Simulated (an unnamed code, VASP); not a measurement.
# Cross-check of Si91C5 (crystal/amorphous interface of Si with 5 % C on Si sites, (110)) between VASP and the unnamed code

Wanted: the spread between two codes on one cell, functional and k mesh. The cell is taken from a series of runs on this material, whose earlier steps may have relaxed, scaled, displaced or heated it; both programs get it as it stands.

Calculated with the unnamed code; plane waves, with VASP 6.6.1 beside it; PBE.

**1. Starting point**

The cell holds 192 atoms: 182 Si and 10 C. Its edges and angles: a = 10.864 Å, b = 15.364 Å, c = 23.297 Å, α = 90.0°, β = 90.0°, γ = 90.0°. It derives from Si (diamond Si). As first built, before any earlier steps moved the atoms or strained the cell (in the runner's words): A 2 x 2 x 3 block of diamond Si (a = 5.432 A), 5 % of Si replaced at random by C with its (110) planes normal to z; the lower 33 % held fixed, the rest melted at 3500 K for 10 ps and cooled to 500 K at 100 K/ps with the Tersoff potential (Tersoff, Phys. Rev. B 39, 5566 (1989)); then all atoms free for 10 ps at 500 K, the cell's length along z at zero stress. . The structure's axis is c.

**2. The unnamed code: single point, PBE**

The unnamed code runs on its default PAW (the set named soft_2) files.

With cell and atoms fixed, the geometry can't cause a difference; cores, projectors, grids and the points listed under the comparison can.

Input file input.yaml:

```yaml
crystal:
  lattice:
    - [10.864, 0.0, 0.0]
    - [0.0, 15.36402, 0.0]
    - [0.0, 0.0, 23.29738]
  atoms:
    - { symbol: Si, position: [0.24575, 0.19783, 0.05051] }
    - { symbol: Si, position: [0.3635, 0.18772, 0.13462] }
    - { symbol: Si, position: [0.51028, 0.55931, 0.13134] }
    - { symbol: Si, position: [0.62597, 0.5618, 0.22304] }
    - { symbol: Si, position: [0.47564, 0.31668, 0.14341] }
    - { symbol: Si, position: [0.61474, 0.31799, 0.2201] }
    - { symbol: Si, position: [0.22007, 0.19028, 0.21114] }
    - { symbol: Si, position: [0.36383, 0.19488, 0.29333] }
    - { symbol: Si, position: [0.24598, 0.43929, 0.21146] }
    - { symbol: Si, position: [0.33588, 0.44941, 0.3] }
    - { symbol: Si, position: [0.47704, 0.33071, 0.30055] }
    - { symbol: Si, position: [0.61068, 0.32591, 0.06631] }
    - { symbol: Si, position: [0.4817, 0.57627, 0.29943] }
    - { symbol: C, position: [0.61569, 0.56157, 0.06648] }
    - { symbol: Si, position: [0.23557, 0.44239, 0.05161] }
    - { symbol: Si, position: [0.37013, 0.44561, 0.12884] }
    - { symbol: Si, position: [0.24733, 0.68933, 0.05399] }
    - { symbol: Si, position: [0.38309, 0.69342, 0.13643] }
    - { symbol: Si, position: [0.49534, 0.0664, 0.13472] }
    - { symbol: Si, position: [0.61653, 0.06654, 0.21748] }
    - { symbol: Si, position: [0.50661, 0.81645, 0.13463] }
    - { symbol: Si, position: [0.62276, 0.82278, 0.21678] }
    - { symbol: Si, position: [0.23201, 0.69492, 0.21276] }
    - { symbol: Si, position: [0.35238, 0.70685, 0.2997] }
    - { symbol: Si, position: [0.2487, 0.94066, 0.22083] }
    - { symbol: Si, position: [0.37344, 0.94657, 0.30715] }
    - { symbol: Si, position: [0.48978, 0.82137, 0.30096] }
    - { symbol: Si, position: [0.62716, 0.8175, 0.04844] }
    - { symbol: Si, position: [0.4979, 0.07537, 0.29636] }
    - { symbol: Si, position: [0.61873, 0.05754, 0.0529] }
[... 156 atom lines left out ...]
    - { symbol: Si, position: [0.0279, 0.83825, 0.95799] }
    - { symbol: Si, position: [0.91675, 0.76489, 0.672] }
    - { symbol: Si, position: [0.99978, 0.078, 0.96628] }
    - { symbol: Si, position: [0.20009, 0.88895, 0.90653] }
    - { symbol: Si, position: [0.12438, 0.55365, 0.72151] }
    - { symbol: Si, position: [0.79176, 0.96256, 0.48826] }
kpoints:
  mp_grid: { grid: [1, 1, 1] }
hamiltonian:
  xc: pbe
scf:
  occupations: { method: gaussian, width: 0.025 }
output:
  forces: true
```

Started as:

```
$ dft run input.yaml --threads 4 --pin off --max-ram 15872MiB --backend cpu --events-out ev --progress --plain --runs-dir out
```

Numbers of over 12 decimals in the logs are rounded to 6 here.

The program printed:

```text
Engine: dft, aarch64-unknown-linux-gnu
Pseudopotentials: kind: paw
Pseudopotential: Si, paw, valence charge 4, recommended cutoff 420 eV (normal), Si.paw
Pseudopotential: C, paw, valence charge 4, recommended cutoff 420 eV (normal), C.paw
Functional definition: PBE
  parameter kappa = 0.804
  parameter beta = 0.066725
  exchange = pbe_x(kappa = kappa, mu = beta*pi^2/3)
  correlation = pbe_c(beta = beta)
Crystal: 192 atoms, lattice volume = 3888.676 Å³
Basis set: ecut = 420 eV, 75979 PW (Γ), exchange–correlation on 150×216×320 points (8 copies of the dense FFT grid, shifted against one another)
Bands: 576, of which v1, the nominal top of the filled ones, is band 384 counted from 1 (383 counted from 0)
Symmetry: 1 space group operations
Space group: P1 (ITA 1), of the structure as read, at distance tolerance 1.6e-4 Å
k-points: 1
Non-local potential: Si, projectors of the file, l = 0: 2, l = 1: 2, l = 2: 2
Non-local potential: C, projectors of the file, l = 0: 2, l = 1: 2, l = 2: 1
PAW form: soft (Blöchl's): semilocal exchange-correlation on the pseudo side does not see the compensation charge
PAW one-centre angular grid: Si, 110 points (default); XC on 64 Gauss nodes
PAW one-centre angular grid: C, 110 points (default); XC on 64 Gauss nodes
Initial density: superposition of atomic densities (neutral atoms: chi_scale 0, normalization atom), corrected by the library's trained network
Initial wavefunctions: pseudopotential atomic-orbital guess
Functional: x = pbe(κ = 0.804, μ = 0.219515), c = pbe(β = 0.066725)
SCF iter   1: F=—  HF=-118169.702835 eV  |F-HF|=—  |Δ(HF+E_count)|=         —  Δρ=4.45e-3  dr2=2.83e0  ethr=1.77e-3  ⟨swp⟩=6.0  Hψ=2670  notcnv=0  defer=102
preconditioner: auto → Kerker (q_TF=auto, 2.082 Å⁻¹)  [metal: Δε(μ)=0.006 eV  Ē_g=7.710 eV  σ=0.025 eV  W_gap=0.13  n_scr=598 (ndim 8)  ℏωp=16.5 eV  f_vac=0.004  D(μ)=89.20/eV (n_scr^D=560)]
SCF iter   2: F=—  HF=-118169.528569 eV  |F-HF|=—  |Δ(HF+E_count)|=   1.74e-1  Δρ=2.27e-3  dr2=1.13e0  ethr=3.68e-4  ⟨swp⟩=1.0  Hψ=663  notcnv=0  defer=147
SCF iter   3: F=—  HF=-118169.444373 eV  |F-HF|=—  |Δ(HF+E_count)|=   8.42e-2  Δρ=1.21e-3  dr2=3.98e-1  ethr=1.47e-4  ⟨swp⟩=2.0  Hψ=416  notcnv=0  defer=160
SCF iter   4: F=—  HF=-118169.435975 eV  |F-HF|=—  |Δ(HF+E_count)|=   8.40e-3  Δρ=3.62e-4  dr2=8.28e-2  ethr=5.19e-5  ⟨swp⟩=1.0  Hψ=393  notcnv=0  defer=183
SCF iter   5: F=—  HF=-118169.434193 eV  |F-HF|=—  |Δ(HF+E_count)|=   1.78e-3  Δρ=2.05e-4  dr2=3.17e-2  ethr=1.08e-5  ⟨swp⟩=2.0  Hψ=394  notcnv=0  defer=183
SCF iter   6: F=—  HF=-118169.433598 eV  |F-HF|=—  |Δ(HF+E_count)|=   5.95e-4  Δρ=1.20e-4  dr2=6.36e-3  ethr=4.13e-6  ⟨swp⟩=1.0  Hψ=393  notcnv=0  defer=183
SCF iter   7: F=—  HF=-118169.433487 eV  |F-HF|=—  |Δ(HF+E_count)|=   1.11e-4  Δρ=5.40e-5  dr2=1.10e-3  ethr=8.28e-7  ⟨swp⟩=2.0  Hψ=398  notcnv=0  defer=183
SCF iter   8: F=—  HF=-118169.433464 eV  |F-HF|=—  |Δ(HF+E_count)|=   2.31e-5  Δρ=2.09e-5  dr2=1.60e-4  ethr=1.44e-7  ⟨swp⟩=2.0  Hψ=397  notcnv=0  defer=183
SCF iter   9: F=—  HF=-118169.433463 eV  |F-HF|=—  |Δ(HF+E_count)|=   6.63e-7  Δρ=9.70e-6  dr2=2.65e-5  ethr=2.09e-8  ⟨swp⟩=2.0  Hψ=716  notcnv=0  defer=183
SCF iter  10: F=—  HF=-118169.433509 eV  |F-HF|=—  |Δ(HF+E_count)|=   4.63e-5  Δρ=4.83e-6  dr2=5.03e-6  ethr=3.45e-9  ⟨swp⟩=2.0  Hψ=957  notcnv=0  defer=183
SCF iter  11: F=—  HF=-118169.433510 eV  |F-HF|=—  |Δ(HF+E_count)|=   2.07e-7  Δρ=2.64e-6  dr2=1.12e-6  ethr=6.55e-10  ⟨swp⟩=2.0  Hψ=776  notcnv=0  defer=183
SCF iter  12: F=—  HF=-118169.433510 eV  |F-HF|=—  |Δ(HF+E_count)|=   5.69e-8  Δρ=1.27e-6  dr2=2.36e-7  ethr=1.46e-10  ⟨swp⟩=2.0  Hψ=410  notcnv=0  defer=183
SCF iter  13: F=-118169.433510 eV  HF=-118169.433510 eV  |F-HF|=1.70e-8  |Δ(HF+E_count)|=   1.44e-8  Δρ=5.11e-7  dr2=3.55e-8  ethr=1.30e-11  ⟨swp⟩=4.0  Hψ=1350  notcnv=0
SCF 1 converged in 13 iterations: F = -118169.433510 eV  dr2 = 3.55e-8
  greatest PAW one-centre occupation: 0.671 electrons in one spin orbital (limit 2), on the Si atom at site 65 (counted from 0), in its partial waves of l = 0
SCF converged after 13 iterations
Free energy (F): -118169.433510 eV
Harris-Foulkes:  -118169.433510 eV  (|F-HF|=1.70e-8)
Internal energy: -118169.398746 eV  (E = F + TS)
E sigma→0 (E₀):  -118169.416128 eV
Entropy (-TS):   -0.034764 eV (-0.181 meV/atom)
Fermi energy:    5.916584 eV
--- Per-component energies (eV) ---
  E_band       = 556.932123
  E_kinetic    = 8140.546280
  E_local      = -8776.738621  (includes V_loc(G=0)·N_el)
  E_nonlocal   = 4965.488681
  E_hartree    = 2881.223854
  E_xc         = -10479.758939
  E_vxc        = -9041.783018  (∫ρ·V_xc dr)
  E_paw        = -94293.761235  (= ΣΔE_a)
  E_vpaw       = -493.026960  (= ΣTr[D̂ρ^β])
  E_aug_tail   = 0.001205  (compensation charges beyond the density's cutoff)
  E_ewald      = -20606.399971
  E_smearing   = -0.034764  (= −TS)
  E_closure    = 0.000000  (closes the sum)
[...]
atom  28  Si    -0.78415634    -2.00658284     0.06380467
  atom  29  Si    -0.97301927    -0.21061380     0.64368184
  atom  30  Si     0.34546063     0.02918705     1.09468776
  atom  31  Si    -0.52554331     0.32090725    -0.47533559
  atom  32  Si    -0.35934264    -0.36188741     0.32557067
  atom  33  Si     1.00881226    -0.88195226     0.90206952
  atom  34  Si     0.17726873     0.52718901    -0.75100654
  atom  35  Si    -0.58980209    -0.31157585     0.13638742
  atom  36  Si     1.73220237    -0.29566369     0.08893172
  atom  37  Si    -1.08930211    -0.19201800    -0.56925661
  atom  38  Si     0.85100705     0.49661533     0.97127028
  atom  39  Si    -0.47038176     0.15709446     0.14795225
  atom  40  Si     0.62773808     0.25401243    -0.14889741
  atom  41  Si     1.25420786     0.10419592    -0.23535050
  atom  42  Si     0.11136062     1.00192626     0.54544919
  atom  43  C     -0.18368750    -0.67916466    -0.07457306
  atom  44  Si     0.15075769     1.13066298    -0.29451427
  atom  45  Si    -0.52431271    -0.53990710    -0.88340970
  atom  46  Si    -0.04593108     1.42969459     1.00717555
  atom  47  Si    -0.12713088     0.35072936    -0.02238260
  atom  48  Si     0.22748753    -0.03438571    -0.04683308
  atom  49  Si    -1.11226543     0.98728741    -1.07124005
  atom  50  Si     1.31917235    -0.02108761     0.62725697
  atom  51  Si     0.27946854     0.77350903     0.31657846
[...]
atom 185  Si     0.16796624    -0.76060837    -0.07212707
  atom 186  Si     0.72675715     1.33690264    -0.07374574
  atom 187  Si     0.02297679    -0.53927421     0.09444080
  atom 188  Si    -0.22475435    -0.15581566     0.42033714
  atom 189  Si    -0.15344354    -0.87153335    -0.20404821
  atom 190  Si     0.64024568     0.36902700    -0.94436748
  atom 191  Si    -1.07404762    -0.22758157    -0.12223639
  atom 192  Si    -0.57527348    -0.27187477    -1.28174162
  max |Σ_I F_I| component: 1.47e-5 eV/Å
```

The job ended after 56 s (4 threads of Arm Neoverse V2, shared host; peak memory 5.2 GiB).

**3. VASP: single point, PBE**

The same cell, functional, mesh and smearing now go to VASP, with its own data sets.

Lines of VASP's logs that name or quote its potential files are left out.

Input file INCAR:

```
SYSTEM = Si91C5
PREC = Accurate
ENCUT = 520
EDIFF = 1E-06
NELM = 120
ISMEAR = 0
SIGMA = 0.025
LREAL = Auto
ALGO = Normal
GGA = PE
NBANDS = 518
LORBIT = 11
LWAVE = .FALSE.
LCHARG = .FALSE.
ISIF = 2
LASPH = .TRUE.
GGA_COMPAT = .FALSE.
```

Input file POSCAR:

```
Si91C5
1.0
   10.8640000000      0.0000000000      0.0000000000
    0.0000000000     15.3640200000      0.0000000000
    0.0000000000      0.0000000000     23.2973800000
Si C
182 10
Direct
    0.2457500000      0.1978300000      0.0505100000
    0.3635000000      0.1877200000      0.1346200000
    0.5102800000      0.5593100000      0.1313400000
    0.6259700000      0.5618000000      0.2230400000
    0.4756400000      0.3166800000      0.1434100000
    0.6147400000      0.3179900000      0.2201000000
    0.2200700000      0.1902800000      0.2111400000
    0.3638300000      0.1948800000      0.2933300000
    0.2459800000      0.4392900000      0.2114600000
    0.3358800000      0.4494100000      0.3000000000
    0.4770400000      0.3307100000      0.3005500000
    0.6106800000      0.3259100000      0.0663100000
    0.4817000000      0.5762700000      0.2994300000
    0.2355700000      0.4423900000      0.0516100000
    0.3701300000      0.4456100000      0.1288400000
    0.2473300000      0.6893300000      0.0539900000
    0.3830900000      0.6934200000      0.1364300000
    0.4953400000      0.0664000000      0.1347200000
    0.6165300000      0.0665400000      0.2174800000
    0.5066100000      0.8164500000      0.1346300000
    0.6227600000      0.8227800000      0.2167800000
    0.2320100000      0.6949200000      0.2127600000
    0.3523800000      0.7068500000      0.2997000000
    0.2487000000      0.9406600000      0.2208300000
    0.3734400000      0.9465700000      0.3071500000
    0.4897800000      0.8213700000      0.3009600000
    0.6271600000      0.8175000000      0.0484400000
    0.4979000000      0.0753700000      0.2963600000
    0.6187300000      0.0575400000      0.0529000000
    0.2641600000      0.9360800000      0.0509900000
[... 156 atom lines left out ...]
    0.2784500000      0.7212200000      0.3656900000
    0.0835500000      0.7778200000      0.6830000000
    0.5319900000      0.1236400000      0.4461200000
    0.9230100000      0.1834100000      0.9570000000
    0.4572400000      0.5735400000      0.4369500000
    0.7748100000      0.0711800000      0.5162700000
```

Input file KPOINTS:

```
Automatic mesh
0
Gamma
1 1 1
0 0 0
```

PAW data sets: Si and C (PBE family, release 64).

Started as:

```
$ export OMP_NUM_THREADS=3
$ mpirun -np 1 vasp_gam
```

The program printed:

```text
[banner, memory and clock lines left out]
running    1 mpi-ranks, on    1 nodes
[...]
Offloading initialized ...    1 GPUs detected
[...]
LDA part: xc-table for (Slater+PW92), standard interpolation
 POSCAR, INCAR and KPOINTS ok, starting setup
[...]
entering main loop
       N       E                     dE             d eps       ncg     rms          rms(c)
DAV:   1     0.383985349360E+04    0.38399E+04   -0.33637E+05  1036   0.131E+03
DAV:   2    -0.549082587784E+03   -0.43889E+04   -0.41180E+04  1306   0.220E+02
DAV:   3    -0.104302735138E+04   -0.49394E+03   -0.47850E+03  1288   0.655E+01
DAV:   4    -0.106313078209E+04   -0.20103E+02   -0.19894E+02  1272   0.153E+01
[...]
DAV:  23    -0.102216177959E+04   -0.19110E-05   -0.65679E-05  1400   0.914E-03    0.122E-02
DAV:  24    -0.102216178281E+04   -0.32153E-05   -0.21974E-05  1256   0.579E-03    0.922E-03
DAV:  25    -0.102216178328E+04   -0.47263E-06   -0.51998E-06  1080   0.272E-03
   1 F= -.10221618E+04 E0= -.10221444E+04  d E =-.348522E-01
```

Hardware: 1 × NVIDIA H100 80GB HBM3 (shared with other runs) with 1 MPI rank × 3 threads of AMD EPYC 7R13 (Zen 3), shared host.

From OUTCAR (step 3):

```text
  FREE ENERGIE OF THE ION-ELECTRON SYSTEM (eV)
  ---------------------------------------------------
  free  energy   TOTEN  =     -1022.1617832824 eV

  energy  without entropy=    -1022.1269310891  energy(sigma->0) =    -1022.14435719
```

The run ends at a pressure of -0.67 GPa, with forces up to 2.5 eV/Å.

**4. Comparison**

Known differences besides the potentials themselves: the cutoff is 420 eV in the unnamed code and 520 eV in VASP (PREC = Accurate, projectors in real space). Total energies have different zeros and are not compared.

Forces on 10 of the 192 atoms, those with the largest forces and the largest differences (eV/Å; atoms numbered as in POSCAR):

| atom | unnamed code x, y, z | VASP x, y, z |
| --- | --- | --- |
| Si10 | 0.012, 0.493, 1.541 | 0.026, 0.490, 1.530 |
| Si23 | 0.690, -1.176, -1.902 | 0.697, -1.177, -1.910 |
| Si27 | -0.784, -2.007, 0.064 | -0.786, -2.003, 0.063 |
| Si77 | -0.611, -0.666, -0.216 | -0.614, -0.677, -0.202 |
| Si102 | -0.563, -1.563, 1.444 | -0.560, -1.558, 1.440 |
| Si105 | 0.436, -0.089, 0.290 | 0.442, -0.094, 0.278 |
| Si124 | -0.565, -1.459, 1.667 | -0.563, -1.453, 1.665 |
| Si129 | 0.796, -0.632, 1.831 | 0.784, -0.625, 1.829 |
| Si169 | 1.863, -0.645, -0.703 | 1.859, -0.642, -0.697 |
| C187 | -1.509, 0.686, 1.917 | -1.506, 0.684, 1.908 |

The forces differ by 3.6 meV/Å r.m.s., which is 0.6 % of the r.m.s. force of 0.656 eV/Å (both taken over all components).

**5. Results**

| Property | Result |
| --- | --- |
| r.m.s. force difference (single point, PBE) | 0.55 % of the r.m.s. force |

In words: The r.m.s. force difference is 0.55 % of the r.m.s. force (single point, PBE), within the 3 % picked in this series as the mark of a large difference. Such differences can come from data sets, numerical settings and the points named under the comparisons, not from the functional's error against experiment.

[Lines on the potential files, build, host, timing and source positions are cut from VASP's logs without a mark.]

[Logs are printed without paths, hosts, clocks, repeated set-up lines and the standing remarks that a program may print on its own settings, such as how far it seeks lower states.]

[Hosts, paths, dates, database ids (printed as entryN), source tags and the programs' standing remarks are cut or masked in the printed files.]

[VASP runs that did not converge can be left out without a line of their own.]
